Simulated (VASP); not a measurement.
# ReOs (P-6m2) in VASP: further runs, part 2 of 2

VASP 6.6.1. Earlier steps stand in the parts before.

**3. Single point, PBEsol**

This run uses another cell than the first one, of 13.35 Å³/atom.

INCAR

```
SYSTEM = ReOs
PREC = Accurate
ENCUT = 520
EDIFF = 1E-6
ISMEAR = 1
SIGMA = 0.05
LREAL = .False.
LASPH = .True.
NELM = 60
ALGO = Normal
ISIF = 2
LWAVE = .False.
LCHARG = .True.
GGA = PS
LELF = .True.
LVHAR = .True.
NBANDS = 14
```

KPOINTS

```
regular mesh
0
Gamma
  12 12 7
  0 0 0
```

POSCAR

```
ReOs
1.0
    2.6865978133      0.0000000000      0.0000000000
   -1.3432989066      2.3266621250      0.0000000000
    0.0000000000      0.0000000000      4.2700081171
Re Os
1 1
Direct
    0.6666666667      0.3333333333      0.5000000000
    0.0000000000      0.0000000000      0.0000000000
```

Potentials or basis: VASP PAW PBE potentials, release 64 (Re, Os).

On the command line:

```
$ cat potpaw_PBE.64/Re/POTCAR potpaw_PBE.64/Os/POTCAR > POTCAR
$ mpirun -np 1 vasp_std > vasp.out
```

OUTCAR:

```text
SYSTEM = ReOs
   PREC = Accurate
   ENCUT = 520
   EDIFF = 1E-6
   ISMEAR = 1
   LREAL = .False.
   LASPH = .True.
   NELM = 60
   ISIF = 2
   GGA = PS

 ion  position               nearest neighbor table
   1  0.667  0.333  0.500-   2 2.64   2 2.64   2 2.64   2 2.64   2 2.64   2 2.64
   2  0.000  0.000  0.000-   1 2.64   1 2.64   1 2.64   1 2.64   1 2.64   1 2.64

  LATTYP: Found a hexagonal cell.
 ALAT       =     2.6865978133
 C/A-ratio  =     1.5893737782

  Lattice vectors:

 A1 = (   2.6865978133,   0.0000000000,   0.0000000000)
 A2 = (  -1.3432989066,   2.3266621250,   0.0000000000)
 A3 = (   0.0000000000,   0.0000000000,   4.2700081171)

Analysis of symmetry for initial positions (statically):
=====================================================================
 Subroutine PRICEL returns:
 Original cell was already a primitive cell.

 Routine SETGRP: Setting up the symmetry group for a
 hexagonal supercell.

 Subroutine GETGRP returns: Found 12 space group operations
 (whereof 12 operations were pure point group operations)
 out of a pool of 24 trial point group operations.

The static configuration has the point symmetry D_3h.

Analysis of symmetry for dynamics (positions and initial velocities):
=====================================================================
 Subroutine PRICEL returns:
 Original cell was already a primitive cell.

 Routine SETGRP: Setting up the symmetry group for a
 hexagonal supercell.

 Subroutine GETGRP returns: Found 12 space group operations
 (whereof 12 operations were pure point group operations)
 out of a pool of 24 trial point group operations.

The dynamic configuration has the point symmetry D_3h.

 Subroutine INISYM returns: Found 12 space group operations
 (whereof 12 operations are pure point group operations),
 and found     1 'primitive' translations

----------------------------------------------------------------------------------------

                                     Primitive cell

  volume of cell :      26.6910
[... 120 lines left out ...]
 non-spin polarized calculation
 Methfessel and Paxton  Order N= 1 SIGMA  =   0.05
  energy-cutoff  :      520.00
  volume of cell :       26.69
 maximum number of plane-waves:       738
 NGX is ok and might be reduce to    20
   NGX =  9   NGY =  9   NGZ = 15

 number of electron      14.9999999 magnetization

 Free energy of the ion-electron system (eV)
  ---------------------------------------------------
  ext. energy  EPLUGINS =         0.00000000
  ---------------------------------------------------
  free energy    TOTEN  =       -25.63968158 eV

  energy without entropy =      -25.63919317  energy(sigma->0) =      -25.63951878

 E-fermi :   9.5080     XC(G=0): -14.3912

 val. band max:        9.3945939438   @ k =   0.4167   0.1667   0.4286
 cond. band min:       9.5107522851   @ k =   0.2500   0.0000   0.0000
 fundamental gap:      0.1161583413
 Fermi energy:         9.5080172511

 k-point     1 :       0.0000    0.0000    0.0000
  band No.  band energies     occupation
      1      -1.5054      2.00000
      2       1.6555      2.00000
      3       6.7038      2.00000
      4       6.7038      2.00000
      5       7.1379      2.00000
      6       8.0771      2.00000
      7       8.0771      2.00000
      8       8.5958      2.00000
      9       8.5958      2.00000
     10      10.0090     -0.00000
     11      12.4419      0.00000
     12      12.4419      0.00000
     13      20.0666      0.00000
     14      23.6230      0.00000
[... 377 lines left out ...]
      1       1.7773      2.00000
      2       2.9086      2.00000
      3       4.1988      2.00000
      4       5.4869      2.00000
      5       6.9706      2.00000
      6       7.0925      2.00000
      7       8.2079      2.00000
      8      10.3899     -0.00000
      9      11.1192      0.00000
     10      11.7295      0.00000
     11      13.2891      0.00000
     12      17.7947      0.00000
     13      20.5532      0.00000
     14      23.5096      0.00000

 [... further k-points ...]

------------------------ aborting loop because EDIFF is reached ----------------------------------------

  FORCE on cell =-STRESS in cart. coord.  units (eV):
  Direction    XX          YY          ZZ          XY          YZ          ZX
  --------------------------------------------------------------------------------------
  -------------------------------------------------------------------------------------
  Total        4.9013735      4.9013742      5.1669214      0.0000000      0.0000000      0.0000000
  in kB      294.2142506    294.2142934    310.1542683      0.0000000      0.0000000      0.0000000
  external PRESSURE =     299.5276041 kB  Pullay stress =       0.0000000 kB

 VOLUME and BASIS-vectors are now :
 -----------------------------------------------------------------------------
  energy-cutoff  :      520.00
  volume of cell :       26.69
      direct lattice vectors                 reciprocal lattice vectors
     2.686597813  0.000000000  0.000000000     0.372217976  0.214900133  0.000000000
    -1.343298907  2.326662125  0.000000000     0.000000000  0.429800266  0.000000000
     0.000000000  0.000000000  4.270008117     0.000000000  0.000000000  0.234191592

 POSITION                                       TOTAL-FORCE (eV/Angst)
 -----------------------------------------------------------------------------------
      1.34330      0.77555      2.13500         0.000000      0.000000      0.000000
      0.00000      0.00000      0.00000        -0.000000     -0.000000      0.000000
 -----------------------------------------------------------------------------------
    total drift:                               -0.000000     -0.000000      0.000000

  FREE ENERGIE OF THE ION-ELECTRON SYSTEM (eV)
  ---------------------------------------------------
  free  energy   TOTEN  =       -25.6396815814 eV

  energy  without entropy=      -25.6391931730  energy(sigma->0) =      -25.63951878
```

It took 41 s on 1 thread of Intel Xeon 8259CL, shared host; peak memory 0.16 GiB.

What came out:

* Free energy: -25.6397 eV
* Pressure: 30.0 GPa
* Band gap on the k mesh: zero (an odd number of electrons rules out a gap without spin polarisation)

Caveat: the cell stands under pressure; the PAW data sets were made with another functional, which shifts forces and pressure a little; spin-orbit coupling is left out, which moves the levels of the heavy elements.

**4. Single point, PBEsol**

This run uses another cell than the first one, of 13.71 Å³/atom.

INCAR

```
PREC = Accurate
ENCUT = 520
EDIFF = 1E-6
ISMEAR = 1
SIGMA = 0.05
LREAL = False
LASPH = True
NELM = 80
ALGO = Normal
ISIF = 2
LWAVE = False
LCHARG = True
GGA = PS
LELF = True
LVHAR = True
NBANDS = 14
```

KPOINTS

```
regular mesh
0
Gamma
  12 12 7
```

POSCAR

```
ReOs
1.0
    2.7105865631      0.0000000000      0.0000000000
   -1.3552932815      2.3474369932      0.0000000000
    0.0000000000      0.0000000000      4.3081352070
Re Os
1 1
Direct
    0.6666666667      0.3333333333      0.5000000000
    0.0000000000      0.0000000000      0.0000000000
```

Potentials or basis: VASP PAW PBE potentials, release 64 (Re, Os).

On the command line:

```
$ cat potpaw_PBE.64/Re/POTCAR potpaw_PBE.64/Os/POTCAR > POTCAR
$ mpirun -np 1 vasp_std > vasp.out
```

OUTCAR:

```text
PREC = Accurate
   ENCUT = 520
   EDIFF = 1E-6
   ISMEAR = 1
   LREAL = False
   LASPH = True
   NELM = 80
   ISIF = 2
   GGA = PS

 ion  position               nearest neighbor table
   1  0.667  0.333  0.500-   2 2.66   2 2.66   2 2.66   2 2.66   2 2.66   2 2.66
   2  0.000  0.000  0.000-   1 2.66   1 2.66   1 2.66   1 2.66   1 2.66   1 2.66

  LATTYP: Found a hexagonal cell.
 ALAT       =     2.7105865631
 C/A-ratio  =     1.5893737782

  Lattice vectors:

 A1 = (   2.7105865631,   0.0000000000,   0.0000000000)
 A2 = (  -1.3552932815,   2.3474369932,   0.0000000000)
 A3 = (   0.0000000000,   0.0000000000,   4.3081352070)

Analysis of symmetry for initial positions (statically):
=====================================================================
 Subroutine PRICEL returns:
 Original cell was already a primitive cell.

 Routine SETGRP: Setting up the symmetry group for a
 hexagonal supercell.

 Subroutine GETGRP returns: Found 12 space group operations
 (whereof 12 operations were pure point group operations)
 out of a pool of 24 trial point group operations.

The static configuration has the point symmetry D_3h.

Analysis of symmetry for dynamics (positions and initial velocities):
=====================================================================
 Subroutine PRICEL returns:
 Original cell was already a primitive cell.

 Routine SETGRP: Setting up the symmetry group for a
 hexagonal supercell.

 Subroutine GETGRP returns: Found 12 space group operations
 (whereof 12 operations were pure point group operations)
 out of a pool of 24 trial point group operations.

The dynamic configuration has the point symmetry D_3h.

 Subroutine INISYM returns: Found 12 space group operations
 (whereof 12 operations are pure point group operations),
 and found     1 'primitive' translations

[... 122 lines left out ...]
   IVDW    =     0    specifies the selected vdW correction
   LEPSILON=     F    determine dielectric tensor
   LRPA    =     F    only Hartree local field effects (RPA)
 non-spin polarized calculation
 Methfessel and Paxton  Order N= 1 SIGMA  =   0.05
  energy-cutoff  :      520.00
  volume of cell :       27.41
 maximum number of plane-waves:       756
   NGX = 11   NGY = 11   NGZ = 17

 number of electron      15.0000000 magnetization

 Free energy of the ion-electron system (eV)
  ---------------------------------------------------
  ext. energy  EPLUGINS =         0.00000000
  ---------------------------------------------------
  free energy    TOTEN  =       -25.74268171 eV

  energy without entropy =      -25.74222365  energy(sigma->0) =      -25.74252902

 E-fermi :   9.1152     XC(G=0): -14.2409

 val. band max:        9.0108761843   @ k =   0.3333   0.1667   0.4286
 cond. band min:       9.1265780594   @ k =   0.4167   0.0833   0.2857
 fundamental gap:      0.1157018751
 Fermi energy:         9.1151542984

 k-point     1 :       0.0000    0.0000    0.0000
  band No.  band energies     occupation
      1      -1.6739      2.00000
      2       1.5107      2.00000
      3       6.4285      2.00000
      4       6.4285      2.00000
      5       6.8451      2.00000
      6       7.7531      2.00000
      7       7.7531      2.00000
      8       8.2450      2.00000
      9       8.2450      2.00000
     10       9.5749     -0.00000
     11      11.9508      0.00000
     12      11.9508      0.00000
     13      19.3264      0.00000
     14      23.2329      0.00000
[... 377 lines left out ...]
      1       1.5772      2.00000
      2       2.7563      2.00000
      3       3.9788      2.00000
      4       5.2348      2.00000
      5       6.6862      2.00000
      6       6.7839      2.00000
      7       7.8479      2.00000
      8       9.9674     -0.00000
      9      10.6705      0.00000
     10      11.2668      0.00000
     11      12.7468      0.00000
     12      17.1261      0.00000
     13      19.8736      0.00000
     14      22.7147      0.00000

 [... further k-points ...]

------------------------ aborting loop because EDIFF is reached ----------------------------------------

  FORCE on cell =-STRESS in cart. coord.  units (eV):
  Direction    XX          YY          ZZ          XY          YZ          ZX
  --------------------------------------------------------------------------------------
  -------------------------------------------------------------------------------------
  Total        2.6637167      2.6637171      2.8441492      0.0000000      0.0000000      0.0000000
  in kB      155.6868992    155.6869218    166.2326824      0.0000000      0.0000000      0.0000000
  external PRESSURE =     159.2021678 kB  Pullay stress =       0.0000000 kB

 VOLUME and BASIS-vectors are now :
 -----------------------------------------------------------------------------
  energy-cutoff  :      520.00
  volume of cell :       27.41
      direct lattice vectors                 reciprocal lattice vectors
     2.710586563  0.000000000  0.000000000     0.368923839  0.212998262  0.000000000
    -1.355293282  2.347436993  0.000000000     0.000000000  0.425996524  0.000000000
     0.000000000  0.000000000  4.308135207     0.000000000  0.000000000  0.232118992

 POSITION                                       TOTAL-FORCE (eV/Angst)
 -----------------------------------------------------------------------------------
      1.35529      0.78248      2.15407        -0.000000      0.000000      0.000000
      0.00000      0.00000      0.00000         0.000000     -0.000000      0.000000
 -----------------------------------------------------------------------------------
    total drift:                               -0.000000     -0.000000      0.000000

  FREE ENERGIE OF THE ION-ELECTRON SYSTEM (eV)
  ---------------------------------------------------
  free  energy   TOTEN  =       -25.7426817105 eV

  energy  without entropy=      -25.7422236527  energy(sigma->0) =      -25.74252902
```

OSZICAR:

```text
N       E                     dE             d eps       ncg     rms          rms(c)
DAV:   1     0.537609851236E+02    0.53761E+02   -0.70345E+03  3380   0.117E+03
DAV:   2    -0.251957913166E+02   -0.78957E+02   -0.68248E+02  3220   0.317E+02
DAV:   3    -0.272369324604E+02   -0.20411E+01   -0.20010E+01  3294   0.490E+01
DAV:   4    -0.272490445328E+02   -0.12112E-01   -0.12093E-01  2862   0.318E+00
DAV:   5    -0.272492302291E+02   -0.18570E-03   -0.18568E-03  3108   0.349E-01    0.394E+01
DAV:   6    -0.261614244606E+02    0.10878E+01   -0.12189E+00  3786   0.114E+01    0.184E+01
DAV:   7    -0.261654501964E+02   -0.40257E-02   -0.22157E+00  4056   0.447E+01    0.609E+00
DAV:   8    -0.257468103640E+02    0.41864E+00   -0.12447E+00  4072   0.260E+01    0.641E-01
DAV:   9    -0.257429829566E+02    0.38274E-02   -0.40989E-02  2960   0.172E+00    0.342E-01
DAV:  10    -0.257427911626E+02    0.19179E-03   -0.58954E-04  3562   0.367E-01    0.179E-01
DAV:  11    -0.257426850901E+02    0.10607E-03   -0.37736E-04  3988   0.536E-01    0.590E-02
DAV:  12    -0.257426821515E+02    0.29387E-05   -0.33512E-05  3360   0.773E-02    0.137E-02
DAV:  13    -0.257426817105E+02    0.44099E-06   -0.10780E-06  1784   0.419E-02
   1 F= -.25742682E+02 E0= -.25742529E+02  d E =-.458058E-03
```

Wall time 42 s (1 thread of Intel Xeon 8259CL, shared host); peak memory 0.16 GiB.

Results:

```yaml
Free_energy: -25.7427 eV
Pressure: 15.9 GPa
Band_gap_on_the_k_mesh: zero (an odd number of electrons rules out a gap without spin polarisation)
```

Caveat: the cell stands under pressure; the PAW data sets were made with another functional, which shifts forces and pressure a little; spin-orbit coupling is left out, which moves the levels of the heavy elements.

**5. The runs side by side**

| cell | gap on the mesh (eV) | pressure (GPa) |
| --- | --- | --- |
| a = 2.662, b = 2.662, c = 4.231 Å, angles 90.0, 90.0, 120.0°, 2 atoms | none | 46.3 |
| a = 2.687, b = 2.687, c = 4.270 Å, angles 90.0, 90.0, 120.0°, 2 atoms | none | 30.0 |
| a = 2.711, b = 2.711, c = 4.308 Å, angles 90.0, 90.0, 120.0°, 2 atoms | none | 15.9 |

Alike in all rows: task single point; level PBEsol; potentials or basis VASP PAW PBE potentials, release 64 (Re, Os); no spin polarisation; k mesh 12 × 12 × 7; cutoff (eV) 520; smearing methfessel-paxton 0.05 eV.

Caveats: the cell stands under pressure; the PAW data sets were made with another functional, which shifts forces and pressure a little; spin-orbit coupling is left out, which moves the levels of the heavy elements.

Absolute energies hang on the potentials; compare differences alone.
